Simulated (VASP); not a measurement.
# A few sheets of CuF2 in VASP, part 2 of 3

Aim: model a few sheets of CuF2 by a slab and find how far its highest filled level lies below the vacuum.

VASP 6.6.1; PBEsol, no spin polarisation; plane waves and PAW (Cu, F).

So far. Step 2 (Surface relaxation): The run ended after 3 ionic steps, 0.001 eV below its first step, once the forces on the free atoms met EDIFFG = -0.03.

## (3) Potential and states of the slab

A static run writes the electrostatic potential without exchange and correlation (LVHAR), which is flat in the vacuum and gives the level to count from. The dipole correction cancels the field that unlike faces would set up across the vacuum.

INCAR

```
SYSTEM = CuF2
PREC = Normal
ENCUT = 400
EDIFF = 1E-06
NELM = 120
ISMEAR = 0
SIGMA = 0.05
LREAL = .FALSE.
ALGO = Fast
GGA = PS
NBANDS = 41
LORBIT = 11
LWAVE = .FALSE.
LCHARG = .TRUE.
IDIPOL = 3
LDIPOL = .TRUE.
DIPOL = 0.5 0.5 0.5
LVHAR = .TRUE.
LVACPOTAV = .TRUE.
LELF = .TRUE.
NEDOS = 1500
```

POSCAR

```
CuF2
1.0
    3.7470110000      0.0000000000      0.0000000000
    0.0000000000      3.7470110000      0.0000000000
    0.0000000000      0.0000000000     18.6073050000
Cu F
2 4
Direct
    0.0000000000      0.0000000000      0.5964624524
    0.0000000000      0.0000000000      0.4035375476
    0.0000000000      0.5000000000      0.5971081398
    0.5000000000      0.0000000000      0.5971081398
    0.0000000000      0.5000000000      0.4028918602
    0.5000000000      0.0000000000      0.4028918602
```

KPOINTS

```
Automatic mesh
0
Gamma
6 6 1
0 0 0
```

KPOINTS_OPT

```
Line mode
14
Line-mode
Reciprocal
  0.50000000   0.50000000   0.00000000 M
  0.00000000   0.00000000   0.00000000 GAMMA

  0.00000000   0.00000000   0.00000000 GAMMA
  0.00000000   0.50000000   0.00000000 X

  0.00000000   0.50000000   0.00000000 X
  0.50000000   0.50000000   0.00000000 M
```

Potentials, in the order of the species: Cu and F (PBE family, release 64).

On the command line:

```
> mpirun -np 2 vasp_std
```

What it wrote:

```text
[banner, memory and clock lines left out]
running    2 mpi-ranks, on    1 nodes
 distrk:  each k-point on    2 cores,    1 groups
 distr:  one band on    1 cores,    2 groups

 POSCAR found type information on POSCAR CuF
 POSCAR found :  2 types and       6 ions
 [... a notice as in an earlier step ...]

 LDA part: xc-table for (Slater+PW92), standard interpolation
|                                                                             |
|           W    W    AA    RRRRR   N    N  II  N    N   GGGG   !!!           |
|           W    W   A  A   R    R  NN   N  II  NN   N  G    G  !!!           |
|           W    W  A    A  R    R  N N  N  II  N N  N  G       !!!           |
|           W WW W  AAAAAA  RRRRR   N  N N  II  N  N N  G  GGG   !            |
|           WW  WW  A    A  R   R   N   NN  II  N   NN  G    G                |
|           W    W  A    A  R    R  N    N  II  N    N   GGGG   !!!           |
|                                                                             |
|     The number of bands has been changed from the values supplied in        |
|     The orbitals not found in the WAVECAR file will be initialized with     |
|     random numbers, which is usually adequate. For correlated               |
|     calculations, however, you should redo the groundstate calculation.     |
|     I found NBANDS = 41. Now, NBANDS = 42.                                  |
|                                                                             |

 POSCAR, INCAR and KPOINTS ok, starting setup
 FFT: planning ... GRIDC
 FFT: planning ... GRID_SOFT
 FFT: planning ... GRID
 WAVECAR not read
 entering main loop
       N       E                     dE             d eps       ncg     rms          rms(c)
DAV:   1     0.502563711479E+03    0.50256E+03   -0.17510E+04   840   0.890E+02
DAV:   2     0.509408496932E+02   -0.45162E+03   -0.39667E+03   962   0.267E+02
DAV:   3    -0.277549736018E+02   -0.78696E+02   -0.76297E+02  1074   0.137E+02
DAV:   4    -0.310434865182E+02   -0.32885E+01   -0.32739E+01  1064   0.336E+01
DAV:   5    -0.311228716219E+02   -0.79385E-01   -0.79318E-01  1024   0.498E+00    0.159E+01
RMM:   6    -0.257611341000E+02    0.53617E+01   -0.35593E+01  1036   0.538E+01    0.920E+00
RMM:   7    -0.245508108597E+02    0.12103E+01   -0.90173E+00  1094   0.248E+01    0.328E+00
RMM:   8    -0.245108579356E+02    0.39953E-01   -0.10392E+00  1144   0.378E+00    0.224E+00
RMM:   9    -0.245042539373E+02    0.66040E-02   -0.54666E-01  1087   0.612E+00    0.143E+00
RMM:  10    -0.244592597500E+02    0.44994E-01   -0.13010E-01  1117   0.271E+00    0.246E-01
RMM:  11    -0.244620208317E+02   -0.27611E-02   -0.34599E-02  1189   0.104E+00    0.159E-01
RMM:  12    -0.244620058145E+02    0.15017E-04   -0.43258E-03  1071   0.410E-01    0.928E-02
RMM:  13    -0.244620544316E+02   -0.48617E-04   -0.22773E-03  1117   0.389E-01    0.443E-02
RMM:  14    -0.244626391674E+02   -0.58474E-03   -0.10232E-03  1195   0.221E-01    0.507E-02
RMM:  15    -0.244626972101E+02   -0.58043E-04   -0.53567E-04  1192   0.153E-01    0.347E-02
RMM:  16    -0.244627860527E+02   -0.88843E-04   -0.17534E-04  1246   0.780E-02    0.109E-02
RMM:  17    -0.244628600019E+02   -0.73949E-04   -0.57730E-05  1238   0.509E-02    0.175E-02
RMM:  18    -0.244629155237E+02   -0.55522E-04   -0.39603E-05  1218   0.377E-02    0.650E-03
RMM:  19    -0.244629727559E+02   -0.57232E-04   -0.10494E-05  1068   0.275E-02    0.689E-03
RMM:  20    -0.244629803856E+02   -0.76297E-05   -0.23286E-06   935   0.904E-03    0.333E-03
RMM:  21    -0.244629914730E+02   -0.11087E-04   -0.69855E-07   894   0.715E-03    0.138E-03
RMM:  22    -0.244629958560E+02   -0.43830E-05   -0.24576E-07   881   0.298E-03    0.455E-04
RMM:  23    -0.244629970044E+02   -0.11484E-05   -0.99755E-08   884   0.273E-03    0.331E-04
RMM:  24    -0.244629970748E+02   -0.70335E-07   -0.25969E-08   832   0.148E-03
|                                                                             |
|           W    W    AA    RRRRR   N    N  II  N    N   GGGG   !!!           |
|           W    W   A  A   R    R  NN   N  II  NN   N  G    G  !!!           |
|           W    W  A    A  R    R  N N  N  II  N N  N  G       !!!           |
|           W WW W  AAAAAA  RRRRR   N  N N  II  N  N N  G  GGG   !            |
|           WW  WW  A    A  R   R   N   NN  II  N   NN  G    G                |
|           W    W  A    A  R    R  N    N  II  N    N   GGGG   !!!           |
|                                                                             |
|     Did not find any points to average over, which means that no vacuum     |
|     field-free region was found. Please increase the size of  your cell     |
|     in the dimension of the dipole correction to obtain accurate            |
|     workfunction values.                                                    |
|                                                                             |

   1 F= -.24462997E+02 E0= -.24457894E+02  d E =-.102065E-01
 Start KPOINTS_OPT (optional k-point list driver)
k-point batch [1-10\42]
       N       E                     dE             ncg
DAV:   1    -0.298835811530E+03   -0.11742E+05      840
DAV:   2    -0.446642748527E+04   -0.41676E+04      978
DAV:   3    -0.514923287471E+04   -0.68281E+03     1040
DAV:   4    -0.518120427466E+04   -0.31971E+02     1096
DAV:   5    -0.518200335416E+04   -0.79908E+00     1032
DAV:   6    -0.518203421664E+04   -0.30862E-01     1120
DAV:   7    -0.518203499939E+04   -0.78275E-03     1096
DAV:   8    -0.518203504334E+04   -0.43950E-04      928
DAV:   9    -0.518203504520E+04   -0.18555E-05      816
DAV:  10    -0.518203504531E+04   -0.11662E-06      616
[...]
k-point batch [41-42\42]
       N       E                     dE             ncg
DAV:   1     0.114050705075E+05   -0.32599E+04      168
DAV:   2     0.105740969398E+05   -0.83097E+03      204
DAV:   3     0.104530176823E+05   -0.12108E+03      200
DAV:   4     0.104474550783E+05   -0.55626E+01      240
DAV:   5     0.104472947539E+05   -0.16032E+00      200
DAV:   6     0.104472894532E+05   -0.53006E-02      232
DAV:   7     0.104472893183E+05   -0.13495E-03      224
DAV:   8     0.104472893121E+05   -0.62166E-05      200
DAV:   9     0.104472893117E+05   -0.34206E-06      160
```

It took 2.2 min on 2 MPI ranks of Intel Xeon Platinum 8488C (Sapphire Rapids), shared host; peak memory 0.37 GiB.

From OUTCAR (step 3):

```text
The static configuration has the point symmetry D_4h.

 Found     10 irreducible k-points:

   k-points           NKPTS =     10   k-points in BZ     NKDIM =     10   number of bands    NBANDS=     42

   NELECT =      50.0000    total number of electrons

 E-fermi :  -4.5011

 k-point     1 :       0.0000    0.0000    0.0000
  band No.  band energies     occupation
    ...
     22      -6.1059      2.00000
     23      -6.0864      2.00000
     24      -6.0860      2.00000
     25      -6.0592      2.00000
     26      -5.8421      2.00000
     27      -0.9574      0.00000
     28       0.1605      0.00000
     29       1.3469      0.00000
     30       2.2134      0.00000
     31       2.4086      0.00000
    ...

 k-point     2 :       0.1667    0.0000    0.0000
  band No.  band energies     occupation
    ...
     22      -5.8902      2.00000
     23      -5.8026      2.00000
     24      -5.7670      2.00000
     25      -5.5884      2.00000
     26      -5.4999      2.00000
     27      -0.4642      0.00000
     28       0.5850      0.00000
     29       1.5515      0.00000
     30       2.4556      0.00000
     31       2.7540      0.00000
    ...

  Total       -6.8913403     -6.8913403     -5.1389997      0.0000000     -0.0000000      0.0000000
  in kB      -42.2630528    -42.2630528    -31.5163389      0.0000000     -0.0000000      0.0000000
  external PRESSURE =     -38.6808148 kB  Pullay stress =       0.0000000 kB

 POSITION                                       TOTAL-FORCE (eV/Angst)
 -----------------------------------------------------------------------------------
      0.00000      0.00000     11.09856         0.000000      0.000000     -0.025883
      0.00000      0.00000      7.50875        -0.000000      0.000000      0.025883
      0.00000      1.87351     11.11057         0.000000     -0.000000      0.005474
      1.87351      0.00000     11.11057        -0.000000      0.000000      0.005474
      0.00000      1.87351      7.49673         0.000000      0.000000     -0.005474
      1.87351      0.00000      7.49673         0.000000     -0.000000     -0.005474
 -----------------------------------------------------------------------------------
    total drift:                                0.000000      0.000000      0.000000

  FREE ENERGIE OF THE ION-ELECTRON SYSTEM (eV)
  ---------------------------------------------------
  free  energy   TOTEN  =       -24.4629970748 eV

  energy  without entropy=      -24.4527905782  energy(sigma->0) =      -24.45789383

 vacuum level on the upper side and lower side of the slab         1.892         1.892

[... 8 parts as in an earlier step ...]

[... 6 further parts left out ...]
```

Numbers from this step:

```
electronic cycles                          : 24
DOS at the Fermi level                     : 6.774 states/eV/cell
vacuum levels                              : 1.892, 1.892 eV
work functions of the upper and lower face : 6.393, 6.393 eV
```

Electronic bands along the path, in eV, zero at the Fermi level; # counts the bands kept:

```tsv
point	#19	#20	#21	#22	#23	#24	#25	#26
M	-0.56	-0.56	1.58	1.58	6.49	8.30	8.61	9.83
0.46 of the way	-0.91	-0.89	0.31	0.31	5.51	6.45	6.71	8.04
Γ	-1.59	-1.58	-1.56	-1.34	3.54	4.66	5.85	6.71
0.54 of the way	-0.98	-0.95	-0.73	-0.61	4.73	5.69	6.34	7.36
X	-0.59	-0.57	-0.39	-0.23	6.01	7.03	7.13	8.12
0.46 of the way	-0.59	-0.56	0.60	0.63	6.26	7.41	7.45	8.61
M	-0.56	-0.56	1.58	1.58	6.49	8.30	8.61	9.83
```

Of the projections kept (Cu, F), the largest for each band there; the rest of the weight can lie on other orbitals:

```tsv
point	#19	#20	#21	#22	#23	#24	#25	#26
M	Cu 0.74	Cu 0.74	Cu 0.62	Cu 0.62	Cu 0.89	Cu 0.76	Cu 0.57	Cu 0.64
Γ	Cu 0.98	Cu 0.98	Cu 1.00	Cu 0.99	Cu 0.76	Cu 0.74	F 0.66	F 0.59
X	Cu 0.75	Cu 0.74	Cu 0.85	Cu 0.85	Cu 0.59	Cu 0.59	Cu 0.64	F 0.76
M	Cu 0.74	Cu 0.74	Cu 0.62	Cu 0.62	Cu 0.89	Cu 0.76	Cu 0.57	Cu 0.64
```

The density of states has structure finer than the step of the table below, so its rows give means over 1 eV, whole bins alone (the curve runs from -12.0 to 7.98 eV). Peaks (eV: height): total -5.4: 16.5, -3.8: 19.5, -2.4: 17.3, -1.3: 28.8, -1.0: 16.1, -0.8: 28.7, -0.6: 19.1; Cu d -3.7: 4.02, -1.6: 13.7, -1.3: 24.3, -1.0: 11.0, -0.8: 20.4, -0.6: 13.7, 0.1: 4.85; F p -5.4: 10.1, -3.8: 10.9, -3.7: 8.68, -3.5: 7.39, -2.9: 8.27, -2.4: 13.1, -0.8: 6.83.

Table of density of states by energy, zero at the Fermi level; means over each step; values in states/eV/cell:

```tsv
energy (eV)	total	Cu d	F p
-8	0	0	0
-7	1.64	0.253	0.923
-6	3.02	0.726	1.70
-5	4.35	0.594	2.71
-4	6.23	1.40	3.41
-3	5.70	0.843	3.66
-2	5.21	2.15	2.40
-1	14.8	11.4	2.37
0	1.96	1.34	0.396
1	0.896	0.559	0.291
2	0.111	0.0673	0.0417
3	0.00701	4.8e-4	8.2e-5
4	0.456	0.0328	0.0269
5	0.987	0.0574	0.0936
6	2.22	0.0921	0.235
7	2.57	0.0380	0.178
```

Zero at the Fermi level. Planar average of the electrostatic potential against height:

```tsv
height (Å)	planar average of the electrostatic potential (eV)
0	6.40
1	6.40
2	6.40
3	6.40
4	6.40
5	6.39
6	6.21
7	-1.34
8	-1.43
9	6.22
10	5.68
11	-9.99
12	4.78
13	6.35
14	6.40
15	6.40
16	6.40
17	6.40
18	6.40
```

ELF in the ca plane at fractional y = 0.000, with atoms of Cu and F within 0.2 Å of it. It is the smooth field of the valence electrons, not physical close to the nuclei.

Ten even steps from '0' (0.00) to '9' (0.80), each cell a mean:
```
00000000000001121001200120002111000000000000
00000000000002011221100011211011000000000000
00000000000000026886200147874100000000000000
00000000000000369889500389798410000000000000
00000000000000259999400279897300000000000000
00000000000001013553100024542010000000000000
00000000000003011001100111011110000000000000
00000000000002121001210120002111000000000000
```
Columns run along c (18.6 Å), rows up along a (3.7 Å). Atoms in or near the plane, at fractional coordinates: Cu at (0.60, 0.00), Cu at (0.40, 0.00), F at (0.60, 0.50), F at (0.40, 0.50).

Valence density in the ca plane at fractional y = 0.000, with atoms of Cu and F within 0.2 Å of it. It is the smooth field of the valence electrons, not physical close to the nuclei.

Ten steps, logarithmic in the rise over the least value, from '0' (0 e/Å³) to '9' (14 e/Å³), each cell a mean:
```
00000000000000015885100137973000000000000000
00000000000000012442100013431000000000000000
00000000000000013553100024642000000000000000
00000000000000026985100037973000000000000000
00000000000000015885100036863000000000000000
00000000000000012442100013431000000000000000
00000000000000013663100025652000000000000000
00000000000000026996200148983100000000000000
```
Columns run along c (18.6 Å), rows up along a (3.7 Å). Atoms in or near the plane, at fractional coordinates: Cu at (0.60, 0.00), Cu at (0.40, 0.00), F at (0.60, 0.50), F at (0.40, 0.50).

Electrostatic potential energy in the ca plane at fractional y = 0.000, with atoms of Cu and F within 0.2 Å of it. With pseudopotentials it is smooth inside the atoms' cores, unlike the true potential.

Ten even steps from '0' (-47 eV) to '9' (2 eV), each cell a mean:
```
99999999999999984004899961016999999999999999
99999999999999997557999986468999999999999999
99999999999999998558999997579999999999999999
99999999999999996006999992029999999999999999
99999999999999997117999994049999999999999999
99999999999999998778999998789999999999999999
99999999999999986226899974248999999999999999
99999999999999983003899951016999999999999999
```
Columns run along c (18.6 Å; values clipped at the 3rd and 97th percentile), rows up along a (3.7 Å). Atoms in or near the plane, at fractional coordinates: Cu at (0.60, 0.00), Cu at (0.40, 0.00), F at (0.60, 0.50), F at (0.40, 0.50).

The vacuum level lies 6.39 eV above the Fermi level at the upper face; both faces agree, as the slab has next to no dipole.

The program found no field-free point at its default tolerance, but its printed level agrees with the flat part of the planar average.

On this mesh the fine structure of the density of states is sampling noise, and high empty states may be cut by the number of bands.

## (4) Derived quantities

This step: slab, PBEsol; plane waves and PAW (VASP 6.6.1).

Derived from the runs above.

(Continued in part 3 of 3.)

[Lines on the potential files, build, host, timing and source positions are cut from VASP's logs without a mark.]

[Logs are printed without paths, hosts, clocks, repeated set-up lines and the standing remarks that a program may print on its own settings, such as how far it seeks lower states.]

[Hosts, paths, dates, database ids (printed as entryN), source tags and the programs' standing remarks are cut or masked in the printed files.]

[In band tables of VASP the shares of atoms and orbitals are scaled to a sum of 1 inside the atoms' spheres.]

[Runs that stopped without an error message from VASP are left out.]
